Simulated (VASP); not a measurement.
# CrSBr: structure and properties in VASP, part 2 of 3

What structure and properties does PBEsol + U give CrSBr, and how near are they to the measured ones? The start is a computed cell from the Materials Project.

VASP 6.6.1, plane waves and PAW; the level of theory is named at each step.

Still holding for the runs below: The magnetic order is the lowest of the few collinear ones that converged above; longer or canted patterns were not tried.

So far, gap on the k-mesh (eV): step 2 (magnetic order: ferromagnetic) 0.787; step 3 (magnetic order: antiferromagnetic within the cell) 0.869; step 8 (full relaxation (PBEsol + U)) 0.775; step 9 (second relaxation) 0.775. The relaxed cell has a, b, c = 3.523, 4.746, 8.162 Å (conventional setting).

## 10. Single point with fields (PBEsol + U)

The relaxed cell gets a fresh self-consistent run, on a basis set for its own volume, to fix the density and to check the remaining stress.

INCAR reads:

```
SYSTEM = CrSBr
PREC = Accurate
ENCUT = 400
EDIFF = 1E-06
NELM = 100
ISMEAR = 0
SIGMA = 0.05
LREAL = .FALSE.
ALGO = Normal
GGA = PS
NBANDS = 38
ISPIN = 2
MAGMOM = 3.11 3.11 -0.18 -0.18 -0.04 -0.04
LDAU = .TRUE.
LDAUTYPE = 2
LDAUL = 2 -1 -1
LDAUU = 3 0 0
LDAUJ = 0 0 0
LDAUPRINT = 1
LASPH = .TRUE.
LMAXMIX = 4
LORBIT = 11
LWAVE = .FALSE.
LCHARG = .TRUE.
ISIF = 2
LELF = .TRUE.
LVHAR = .TRUE.
```

POSCAR reads:

```
CrSBr
1.0
    3.5226673559      0.0000000000      0.0000000000
    0.0000000000      4.7456466027      0.0000000000
    0.0000000000      0.0000000000      8.1620163110
Cr S Br
2 2 2
Direct
    0.5000000000      0.0000000000      0.8750722709
    0.0000000000      0.5000000000      0.1249277291
    0.5000000000      0.5000000000      0.9263522562
    0.0000000000      0.0000000000      0.0736477438
    0.0000000000      0.0000000000      0.6569807454
    0.5000000000      0.5000000000      0.3430192546
```

KPOINTS reads:

```
Automatic mesh
0
Gamma
6 4 3
0 0 0
```

Potentials, in the order of the species: Cr_pv, S and Br (PBE family, release 64).

On the command line:

```
> mpirun -np 8 vasp_std
```

It took 15 s on 8 MPI ranks of Intel Xeon 6975P-C (Granite Rapids), shared host; peak memory 1.2 GiB.

With spin, VASP writes an ELF for each channel.

Numbers from this step:

- SCF cycles: 17
- bands: 40
- Fermi energy: 3.015 eV
- pressure: -0.008801 GPa

Valence electrons inside each PAW sphere by angular momentum. Sphere charges, by row:

```csv
atom,s (e),p (e),d (e),tot (e)
Cr1,0.28,6.279,4.028,10.59
Cr2,0.28,6.279,4.028,10.59
S3,1.324,2.408,0,3.732
S4,1.324,2.408,0,3.732
Br5,1.607,3.233,0.021,4.86
Br6,1.607,3.233,0.021,4.86
```

Spin density in the ac plane at fractional y = 0.000, with atoms of Cr and S and Br within 0.2 Å of it.

Values in e/Å³, 24 rows by 14 columns, each cell a mean:
```
 0.0  0.0  0.0  0.0  0.1  0.1  0.4  0.6  0.3  0.1  0.1  0.0  0.0  0.0
 0.0  0.0  0.0  0.1  0.2  0.5  1.4  2.1  1.2  0.4  0.2  0.1  0.0  0.0
 0.0  0.0  0.1  0.2  0.6  1.5  2.9  3.6  2.6  1.3  0.4  0.1  0.0  0.0
 0.0  0.0  0.0  0.1  0.3  0.9  2.1  2.9  1.9  0.8  0.3  0.1  0.0  0.0
 0.0  0.0  0.0  0.0  0.1  0.2  0.6  1.0  0.5  0.1  0.1  0.0  0.0  0.0
 0.0  0.0  0.0  0.0  0.0  0.1  0.2  0.2  0.1  0.1  0.0  0.0  0.0  0.0
 0.0  0.0  0.0  0.0  0.0  0.0  0.0  0.0  0.0  0.0  0.0  0.0  0.0  0.0
 0.0  0.0  0.0  0.0  0.0  0.0  0.0  0.0  0.0  0.0  0.0  0.0  0.0  0.0
 0.0  0.0  0.0  0.0  0.0  0.0  0.0  0.0  0.0  0.0  0.0  0.0  0.0  0.0
 0.0  0.0  0.0  0.0  0.0  0.0  0.0  0.0  0.0  0.0  0.0  0.0  0.0  0.0
 0.0  0.0  0.0  0.0  0.0  0.0  0.0  0.0  0.0  0.0  0.0  0.0  0.0  0.0
 0.0  0.0  0.0  0.0  0.0  0.0  0.0  0.0  0.0  0.0  0.0  0.0  0.0  0.0
 0.0  0.0  0.0  0.0  0.0  0.0  0.0  0.0  0.0  0.0  0.0  0.0  0.0  0.0
 0.0  0.0  0.0  0.0  0.0  0.0  0.0  0.0  0.0  0.0  0.0  0.0  0.0  0.0
 0.0  0.0  0.0  0.0  0.0  0.0  0.0  0.0  0.0  0.0  0.0  0.0  0.0  0.0
 0.0  0.0  0.0  0.0  0.0  0.0  0.0  0.0  0.0  0.0  0.0  0.0  0.0  0.0
 0.0  0.0  0.0  0.0  0.0  0.0  0.0  0.0  0.0  0.0  0.0  0.0  0.0  0.0
 0.0  0.0  0.0  0.0  0.0  0.0  0.0  0.0  0.0  0.0  0.0  0.0  0.0  0.0
 0.0  0.0  0.0  0.0  0.0  0.0  0.0  0.0  0.0  0.0  0.0  0.0  0.0  0.0
 0.0  0.0  0.0  0.0  0.0  0.0  0.0  0.0  0.0  0.0  0.0  0.0  0.0  0.0
 0.0 -0.1 -0.1  0.0  0.0  0.0  0.0  0.0  0.0  0.0  0.0  0.0 -0.1 -0.1
 0.0  0.0 -0.1  0.0  0.0  0.0  0.0  0.0  0.0  0.0  0.0 -0.1 -0.1  0.0
 0.0  0.0  0.0  0.0  0.0  0.0  0.0  0.0  0.0  0.0  0.0  0.0  0.0  0.0
-0.1  0.0  0.0  0.0  0.0  0.1  0.1  0.1  0.1  0.0  0.0  0.0  0.0  0.0
```
Columns run along a (3.5 Å), rows up along c (8.2 Å). Atoms in or near the plane, at fractional coordinates: Cr at (0.50, 0.88), S at (0.00, 0.07), Br at (0.00, 0.66).

Valence density in the ac plane at fractional y = 0.000, with atoms of Cr and S and Br within 0.2 Å of it. It is the smooth field of the valence electrons, not physical close to the nuclei.

Ten steps, logarithmic in the rise over the least value, from '0' (0 e/Å³) to '9' (12 e/Å³), each cell a mean:
```
44444456544444
33345789864333
33346899985333
33335799975333
44334577654344
55444444434445
55554333334555
04554333334553
24554332334554
55543322234455
54433222223344
33332222222333
22222222222222
22222222222222
22222222222222
22222222222222
22222222222222
22222222222222
33332222222333
44433222223344
55543322233455
34554332334554
34554333334554
55544333334555
```
Columns run along a (3.5 Å), rows up along c (8.2 Å). Atoms in or near the plane, at fractional coordinates: Cr at (0.50, 0.88), S at (0.00, 0.07), Br at (0.00, 0.66).

ELF of up spins in the ac plane at fractional y = 0.000, with atoms of Cr and S and Br within 0.2 Å of it. It is the smooth field of the valence electrons, not physical close to the nuclei.

Values, 24 rows by 14 columns, each cell a mean:
```
0.79 0.80 0.79 0.59 0.26 0.16 0.26 0.34 0.23 0.16 0.33 0.66 0.80 0.80
0.51 0.50 0.41 0.25 0.19 0.19 0.19 0.19 0.19 0.19 0.19 0.29 0.43 0.50
0.19 0.19 0.18 0.22 0.32 0.25 0.05 0.02 0.09 0.29 0.31 0.20 0.18 0.19
0.22 0.21 0.18 0.17 0.23 0.21 0.11 0.08 0.13 0.23 0.22 0.16 0.19 0.22
0.59 0.57 0.49 0.28 0.12 0.14 0.26 0.33 0.23 0.13 0.15 0.33 0.51 0.58
0.77 0.79 0.79 0.67 0.36 0.18 0.19 0.24 0.18 0.19 0.44 0.72 0.80 0.78
0.69 0.76 0.84 0.84 0.69 0.38 0.19 0.15 0.21 0.44 0.75 0.85 0.83 0.75
0.44 0.61 0.79 0.84 0.77 0.51 0.21 0.12 0.26 0.58 0.80 0.84 0.76 0.56
0.57 0.69 0.81 0.84 0.75 0.50 0.18 0.08 0.23 0.57 0.79 0.84 0.79 0.66
0.83 0.85 0.86 0.83 0.70 0.42 0.12 0.05 0.17 0.49 0.75 0.84 0.86 0.84
0.88 0.87 0.84 0.76 0.57 0.28 0.07 0.03 0.09 0.33 0.63 0.79 0.85 0.88
0.78 0.76 0.69 0.54 0.30 0.11 0.03 0.01 0.04 0.14 0.36 0.58 0.71 0.77
0.49 0.45 0.34 0.19 0.08 0.03 0.01 0.01 0.01 0.03 0.10 0.23 0.36 0.46
0.10 0.08 0.05 0.02 0.01 0.01 0.01 0.01 0.01 0.01 0.01 0.03 0.06 0.09
0.01 0.01 0.01 0.00 0.01 0.01 0.01 0.00 0.01 0.01 0.01 0.00 0.01 0.01
0.01 0.01 0.01 0.01 0.01 0.01 0.01 0.01 0.01 0.01 0.01 0.01 0.01 0.01
0.08 0.07 0.04 0.02 0.01 0.01 0.01 0.01 0.01 0.01 0.01 0.02 0.04 0.07
0.45 0.39 0.28 0.14 0.05 0.02 0.01 0.01 0.01 0.02 0.06 0.17 0.30 0.41
0.76 0.73 0.63 0.44 0.21 0.07 0.02 0.01 0.03 0.09 0.27 0.50 0.65 0.74
0.86 0.85 0.80 0.68 0.45 0.20 0.05 0.02 0.07 0.24 0.52 0.72 0.81 0.85
0.77 0.79 0.80 0.77 0.62 0.35 0.12 0.06 0.15 0.41 0.67 0.78 0.80 0.79
0.38 0.55 0.74 0.81 0.72 0.48 0.20 0.12 0.25 0.54 0.76 0.81 0.72 0.50
0.36 0.58 0.80 0.86 0.77 0.50 0.24 0.18 0.28 0.56 0.81 0.86 0.77 0.52
0.71 0.80 0.88 0.87 0.66 0.34 0.21 0.20 0.21 0.38 0.74 0.89 0.87 0.78
```
Columns run along a (3.5 Å), rows up along c (8.2 Å). Atoms in or near the plane, at fractional coordinates: Cr at (0.50, 0.88), S at (0.00, 0.07), Br at (0.00, 0.66).

In this run the pressure is -0.01 GPa, small enough to go on.

## 11. Band structure (PBEsol + U)

Levels along the symmetry lines show where the bands peak and cross; KPOINTS_OPT computes them in the converged potential.

INCAR reads:

```
SYSTEM = CrSBr
PREC = Accurate
ENCUT = 400
EDIFF = 1E-06
NELM = 100
ISMEAR = 0
SIGMA = 0.05
LREAL = .FALSE.
ALGO = Normal
GGA = PS
NBANDS = 48
ISPIN = 2
MAGMOM = 3.099 3.099 -0.174 -0.174 -0.041 -0.041
LDAU = .TRUE.
LDAUTYPE = 2
LDAUL = 2 -1 -1
LDAUU = 3 0 0
LDAUJ = 0 0 0
LDAUPRINT = 1
LASPH = .TRUE.
LMAXMIX = 4
LORBIT = 11
LWAVE = .FALSE.
LCHARG = .FALSE.
KPAR = 8
```

POSCAR is that of step 10.

KPOINTS is that of step 10.

KPOINTS_OPT reads:

```
Line mode
16
Line-mode
Reciprocal
  0.00000000   0.00000000   0.00000000 GAMMA
  0.50000000   0.00000000   0.00000000 X

  0.50000000   0.00000000   0.00000000 X
  0.50000000   0.50000000   0.00000000 S

  0.50000000   0.50000000   0.00000000 S
  0.00000000   0.50000000   0.00000000 Y

  0.00000000   0.50000000   0.00000000 Y
  0.00000000   0.00000000   0.00000000 GAMMA

  0.00000000   0.00000000   0.00000000 GAMMA
  0.00000000   0.00000000   0.50000000 Z

  0.00000000   0.00000000   0.50000000 Z
  0.50000000   0.00000000   0.50000000 U

  0.50000000   0.00000000   0.50000000 U
  0.50000000   0.50000000   0.50000000 R

  0.50000000   0.50000000   0.50000000 R
  0.00000000   0.50000000   0.50000000 T

  0.00000000   0.50000000   0.50000000 T
  0.00000000   0.00000000   0.50000000 Z

  0.00000000   0.50000000   0.00000000 Y
  0.00000000   0.50000000   0.50000000 T

  0.50000000   0.00000000   0.50000000 U
  0.50000000   0.00000000   0.00000000 X

  0.50000000   0.50000000   0.00000000 S
  0.50000000   0.50000000   0.50000000 R
```

On the command line:

```
> mpirun -np 8 vasp_std
```

Elapsed: 57 s, on 8 MPI ranks; peak memory 3.7 GiB; 7.5 min of CPU time.

Spin-orbit coupling is off here; it would split degenerate levels.

Numbers from this step:

```yaml
bands: 48
fermi_energy: 3.159 eV
pressure: -0.01151 GPa
least_gap_on_mesh_and_path: 0.7722 eV
least_direct_gap_on_mesh_and_path: 0.8358 eV
conduction_bottom_at_k: 0.4667, 0, 0
least_direct_gap_at_k: 0, 0, 0.2
```

Spin up. The electronic bands at the labelled points (eV, zero at the valence-band top; v1 is the highest filled band, c1 the lowest empty one):

```csv
point,v4,v3,v2,v1,c1,c2,c3,c4
Γ,-0.70,-0.53,-0.20,0.00,0.86,0.90,2.18,2.34
0.47 of the way,-0.89,-0.89,-0.68,-0.11,0.85,0.90,1.76,1.83
X,-1.38,-1.38,-0.74,-0.74,0.78,0.78,2.18,2.18
0.53 of the way,-1.58,-1.58,-0.95,-0.95,1.96,1.96,2.25,2.25
S,-1.61,-1.61,-1.00,-1.00,2.30,2.30,2.83,2.83
0.53 of the way,-1.03,-1.03,-0.78,-0.78,1.78,1.78,2.97,2.97
Y,-0.81,-0.81,-0.67,-0.67,2.42,2.42,2.77,2.77
0.47 of the way,-0.97,-0.95,-0.57,-0.30,1.71,2.28,2.42,2.53
Γ,-0.70,-0.53,-0.20,0.00,0.86,0.90,2.18,2.34
0.47 of the way,-0.89,-0.43,-0.26,-0.04,0.80,0.95,2.22,2.34
Z,-1.18,-0.34,-0.27,-0.12,0.78,0.96,2.27,2.32
0.47 of the way,-0.80,-0.52,-0.37,-0.33,0.90,0.91,1.38,1.72
U,-1.43,-1.43,-0.70,-0.70,0.78,0.78,2.16,2.16
0.53 of the way,-1.57,-1.57,-0.94,-0.94,1.90,1.90,2.23,2.23
R,-1.62,-1.62,-1.05,-1.05,2.14,2.14,2.73,2.73
0.47 of the way,-1.02,-1.02,-0.85,-0.85,1.90,1.90,3.00,3.00
T,-0.67,-0.67,-0.59,-0.59,2.41,2.41,2.68,2.68
0.53 of the way,-1.14,-1.12,-0.37,-0.27,1.47,2.35,2.35,2.52
Z,-1.18,-0.34,-0.27,-0.12,0.78,0.96,2.27,2.32
jump to Y,-0.81,-0.81,-0.67,-0.67,2.42,2.42,2.77,2.77
0.53 of the way,-0.68,-0.68,-0.67,-0.67,2.42,2.42,2.72,2.72
T,-0.67,-0.67,-0.59,-0.59,2.41,2.41,2.68,2.68
jump to U,-1.43,-1.43,-0.70,-0.70,0.78,0.78,2.16,2.16
0.47 of the way,-1.41,-1.41,-0.72,-0.72,0.78,0.78,2.17,2.17
X,-1.38,-1.38,-0.74,-0.74,0.78,0.78,2.18,2.18
jump to S,-1.61,-1.61,-1.00,-1.00,2.30,2.30,2.83,2.83
```

Of the projections kept (Cr, S, Br), the largest for each band there; the rest of the weight can lie on other orbitals:

```csv
point,v4,v3,v2,v1,c1,c2,c3,c4
Γ,S 0.37,Cr 0.58,Br 0.50,S 0.47,Cr 0.80,Cr 0.83,Cr 0.61,Cr 0.55
X,Cr 0.50,Cr 0.50,Br 0.51,Br 0.51,Cr 0.87,Cr 0.87,Cr 0.69,Cr 0.69
S,Cr 0.87,Cr 0.87,Cr 0.58,Cr 0.58,Cr 0.68,Cr 0.68,Cr 0.62,Cr 0.62
Y,Cr 0.54,Cr 0.54,Cr 0.40,Cr 0.40,Cr 0.59,Cr 0.59,Cr 0.63,Cr 0.63
Γ,S 0.37,Cr 0.58,Br 0.50,S 0.47,Cr 0.80,Cr 0.83,Cr 0.61,Cr 0.55
Z,S 0.43,Br 0.48,S 0.63,Br 0.46,Cr 0.91,Cr 0.78,Cr 0.55,Cr 0.58
```

Spin down. The electronic bands at the labelled points (eV, zero at the valence-band top; v1 is the highest filled band, c1 the lowest empty one):

```csv
point,v4,v3,v2,v1,c1,c2,c3,c4
Γ,-1.65,-0.74,-0.27,-0.16,2.21,2.52,2.59,3.15
0.47 of the way,-1.76,-1.47,-1.09,-0.95,2.58,2.91,2.92,3.11
X,-1.63,-1.63,-1.39,-1.39,2.49,2.49,2.90,2.90
0.53 of the way,-1.74,-1.74,-1.37,-1.37,2.44,2.44,3.50,3.50
S,-2.01,-2.01,-1.41,-1.41,3.04,3.04,3.55,3.55
0.53 of the way,-1.56,-1.56,-1.32,-1.32,3.07,3.07,3.12,3.12
Y,-1.27,-1.27,-1.22,-1.22,2.43,2.43,3.30,3.30
0.47 of the way,-1.56,-1.38,-0.91,-0.70,2.36,2.65,3.02,3.06
Γ,-1.65,-0.74,-0.27,-0.16,2.21,2.52,2.59,3.15
0.47 of the way,-1.56,-1.02,-0.33,-0.19,2.25,2.51,2.59,3.17
Z,-1.50,-1.47,-0.42,-0.24,2.30,2.50,2.59,3.19
0.47 of the way,-1.37,-1.29,-1.15,-1.02,2.46,2.83,2.89,3.09
U,-1.61,-1.61,-1.41,-1.41,2.57,2.57,2.94,2.94
0.53 of the way,-1.83,-1.83,-1.24,-1.24,2.44,2.44,3.39,3.39
R,-2.19,-2.19,-1.33,-1.33,2.96,2.96,3.42,3.42
0.47 of the way,-1.79,-1.79,-1.16,-1.16,3.15,3.15,3.37,3.37
T,-1.26,-1.26,-0.64,-0.64,2.45,2.45,3.27,3.27
0.53 of the way,-1.44,-1.18,-0.66,-0.66,2.42,2.66,2.96,2.98
Z,-1.50,-1.47,-0.42,-0.24,2.30,2.50,2.59,3.19
jump to Y,-1.27,-1.27,-1.22,-1.22,2.43,2.43,3.30,3.30
0.53 of the way,-1.26,-1.26,-0.84,-0.84,2.44,2.44,3.28,3.28
T,-1.26,-1.26,-0.64,-0.64,2.45,2.45,3.27,3.27
jump to U,-1.61,-1.61,-1.41,-1.41,2.57,2.57,2.94,2.94
0.47 of the way,-1.62,-1.62,-1.40,-1.40,2.53,2.53,2.92,2.92
X,-1.63,-1.63,-1.39,-1.39,2.49,2.49,2.90,2.90
jump to S,-2.01,-2.01,-1.41,-1.41,3.04,3.04,3.55,3.55
```

Of the projections kept (Cr, S, Br), the largest for each band there; the rest of the weight can lie on other orbitals:

```csv
point,v4,v3,v2,v1,c1,c2,c3,c4
Γ,Br 0.81,Br 0.59,S 0.69,S 0.60,Cr 0.93,Cr 0.97,Cr 1.00,Cr 0.92
X,S 0.70,S 0.70,Br 0.90,Br 0.90,Cr 0.88,Cr 0.88,Cr 0.94,Cr 0.94
S,Br 0.37,Br 0.37,Br 0.67,Br 0.67,Cr 0.97,Cr 0.97,Cr 0.92,Cr 0.92
Y,Br 0.64,Br 0.64,S 0.46,S 0.46,Cr 0.94,Cr 0.94,Cr 0.93,Cr 0.93
Γ,Br 0.81,Br 0.59,S 0.69,S 0.60,Cr 0.93,Cr 0.97,Cr 1.00,Cr 0.92
Z,Br 0.48,Br 0.81,S 0.78,S 0.62,Cr 0.93,Cr 0.97,Cr 1.00,Cr 0.95
```

The path finds the gap of the mesh within 0.02 eV, so the mesh comes close to both band edges.

## 12. Total and projected DOS (PBEsol + U)

Here the states are counted by energy and projected on the atoms. The mesh is finer than in the run before.

Changes to INCAR since step 11:

```diff
@@ -5,3 +5,3 @@
 NELM = 100
-ISMEAR = 0
+ISMEAR = -5
 SIGMA = 0.05
@@ -25 +25,2 @@
 KPAR = 8
+NEDOS = 2001
```

POSCAR is that of step 11.

KPOINTS reads:

```
Automatic mesh
0
Gamma
8 6 4
0 0 0
```

On the command line:

```
> mpirun -np 8 vasp_std
```

It took 33 s on 8 MPI ranks; peak memory 4.3 GiB.

This step gave:

* irreducible k-points: 60
* free energy (TOTEN): -33.60 eV
* Fermi energy: 2.821 eV
* pressure: -0.03784 GPa
* conduction bottom at k: 0, 0, 0.5
* least direct gap at k: 0, 0, 0.25
* gap on the k-mesh: 0.7633 eV
* least direct gap on the k-mesh: 0.8268 eV

The density of states has structure finer than the step of the table below, so its rows give means over 0.5 eV, whole bins alone (the curve runs from -12.0 to 5.75 eV). Peaks (eV: height): total up -2.17: 6.38, -1.60: 5.05, -0.94: 6.77, 1.98: 4.44; total down -2.36: 5.37, -1.32: 4.81, 3.49: 7.93, 4.24: 4.96; Cr d up -2.55: 2.97, -2.17: 3.88, -1.60: 2.62, -0.94: 2.40; Cr d down -2.36: 0.768, 3.49: 6.29, 4.24: 3.65; Br p up -4.06: 0.985, -2.83: 1.22, -2.55: 1.03, -0.94: 1.88.

States under -12.0 eV and over 5.8 eV are left out; left out, since it exceeds the total: Cr s up. The density of states by energy, zero at the valence-band top; means over each step; 7 of 13 lines; values in states/eV/cell:

```csv
energy (eV),total up,total down,Cr d up,Cr d down,Br p up,Br p down,S p up
-11.5,0.831,0.459,0.0393,0.0170,1.6e-4,3.4e-5,0.00102
-11.0,0,0,0,0,0,0,0
-10.5,0,0,0,0,0,0,0
-10.0,0,0,0,0,0,0,0
-9.5,0,0,0,0,0,0,0
-9.0,0,0,0,0,0,0,0
-8.5,0,0,0,0,0,0,0
-8.0,0,0,0,0,0,0,0
-7.5,0,0,0,0,0,0,0
-7.0,0,0,0,0,0,0,0
-6.5,0,0,0,0,0,0,0
-6.0,0.0409,0,0.00597,0,0.00175,0,0.0104
-5.5,1.41,0.0245,0.241,8.5e-4,0.0547,0.00137,0.365
-5.0,1.37,1.24,0.272,0.0513,0.0920,0.0717,0.314
-4.5,1.85,1.45,0.451,0.0573,0.203,0.127,0.345
-4.0,3.40,2.27,0.881,0.0891,0.687,0.494,0.429
-3.5,3.22,2.33,1.21,0.162,0.576,0.638,0.386
-3.0,4.12,2.53,1.55,0.226,0.970,0.742,0.361
-2.5,4.72,3.60,2.35,0.470,0.813,1.10,0.370
-2.0,4.38,3.93,2.62,0.432,0.490,1.27,0.351
-1.5,4.32,3.53,2.16,0.234,0.550,1.21,0.547
-1.0,4.41,2.48,1.62,0.148,1.13,0.744,0.471
-0.5,2.59,0.641,0.631,0.0311,0.743,0.168,0.471
0.0,0.225,0.00664,0.0385,3.3e-4,0.0715,0.00135,0.0491
0.5,0.00580,0,0.00433,0,1.6e-4,0,2.9e-4
1.0,0.958,0,0.678,0,0.0375,0,0.0631
1.5,1.15,0,0.714,0,0.0753,0,0.117
2.0,3.77,0.0107,2.04,0.00672,0.361,2.4e-4,0.558
2.5,1.45,2.71,0.724,1.83,0.0968,0.0652,0.308
3.0,0.682,3.56,0.323,2.67,0.0270,0.0888,0.174
3.5,0,6.25,0,4.91,0,0.162,0
4.0,0,4.39,0,3.29,0,0.128,0
4.5,0,3.09,0,2.17,0,0.0962,0
5.0,0.00339,0.0357,5.3e-5,0.0227,1.2e-5,9.4e-4,2.5e-5
5.5,2.13,0.00571,0.00525,1.1e-4,0.00425,7.2e-5,0.00722
```

The gap on this mesh is 0.76 eV. In the top eV of the valence band the largest shares in the PAW spheres are Br p 29 %, Cr d 23 % and S p 18 %. The rest lies in smaller channels or between the spheres.

## 13. Zone-centre phonons (PBEsol + U)

Zone-centre modes test whether the atoms sit at a minimum within this cell. IBRION = 6 takes the force constants from differences of forces between displaced cells, so the forces must be tight.

Changes to INCAR since step 12:

```diff
@@ -3,5 +3,5 @@
 ENCUT = 400
-EDIFF = 1E-06
+EDIFF = 1E-08
 NELM = 100
-ISMEAR = -5
+ISMEAR = 0
 SIGMA = 0.05
@@ -10,3 +10,3 @@
 GGA = PS
-NBANDS = 48
+NBANDS = 38
 ISPIN = 2
@@ -25,2 +25,6 @@
 KPAR = 8
-NEDOS = 2001
+IBRION = 6
+NFREE = 2
+POTIM = 0.015
+ISIF = 2
+NSW = 1
```

POSCAR is that of step 12.

KPOINTS reads:

```
Automatic mesh
0
Gamma
6 4 3
0 0 0
```

On the command line:

```
> mpirun -np 8 vasp_std
```

Run time: 3.6 min. Hardware: 8 MPI ranks; peak memory 4 GiB; 29 min of CPU time.

The last energy, forces, stress and levels in OUTCAR belong to the last displaced cell, not to the cell of POSCAR.

This step gave:

```
bands                     : 38
irreducible k-points      : 24
pressure of the cell      : -0.009632 GPa
largest force of the cell : 0.009266 eV/Å
```

Transverse limit, no LO-TO splitting. The modes at Γ (shares of kinetic energy by element, %):

```csv
mode,frequency (cm⁻¹),symmetry,Cr %,S %,Br %
1,-0.4,acoustic,32,20,49
2,-0.2,acoustic,32,20,49
3,-0.1,acoustic,32,20,49
4,58.3,Bg,3,0,97
5,82.4,Bu,26,23,51
6,86.3,Bg,25,6,70
7,112.7,Ag,20,6,74
8,171.6,Bu,20,30,50
9,187.6,Bg,85,12,3
10,190.6,Bg,38,34,28
11,214.6,Bu,17,33,49
12,244.0,Ag,21,58,21
13,304.1,Bg,37,61,2
14,313.1,Bu,48,51,1
15,323.0,Bu,43,57,0
16,339.1,Ag,59,36,5
17,349.9,Bu,51,47,2
18,360.2,Bg,12,88,0
```

Displacements in mode 4 (58.3 cm⁻¹), the largest set to 1:
```
Cr1  0.00  0.21  0.00
Cr2  0.00 -0.21  0.00
S3   0.00  0.10  0.00
S4   0.00 -0.10  0.00
Br5  0.00  1.00  0.00
Br6  0.00 -1.00  0.00
```

Displacements in mode 9 (187.6 cm⁻¹), the largest set to 1:
```
Cr1  0.00 -1.00  0.00
Cr2  0.00  1.00  0.00
S3   0.00 -0.48  0.00
S4   0.00  0.48  0.00
Br5  0.00  0.15  0.00
Br6  0.00 -0.15  0.00
```

The three acoustic modes lie within 0.4 cm⁻¹ of zero, and all others are real. By the characters of their eigenvectors the optical modes sort into (cm⁻¹) Raman active: Bg 58, Bg 86, Ag 113, Bg 188, Bg 191, Ag 244, Bg 304, Ag 339, Bg 360; infrared active: Bu 82, Bu 172, Bu 215, Bu 313, Bu 323, Bu 350. B labels carry no number here, since it depends on the setting of the axes. With a centre of inversion no mode is active in both.

(Continued in part 3 of 3.)

[Lines on the potential files, build, host, timing and source positions are cut from VASP's logs without a mark.]

[Logs are printed without paths, hosts, clocks, repeated set-up lines and the standing remarks that a program may print on its own settings, such as how far it seeks lower states.]

[Hosts, paths, dates, database ids (printed as entryN), source tags and the programs' standing remarks are cut or masked in the printed files.]

[A measured line is paired with the nearest computed mode of its activity, which favours agreement.]

[In band tables of VASP the shares of atoms and orbitals are scaled to a sum of 1 inside the atoms' spheres.]
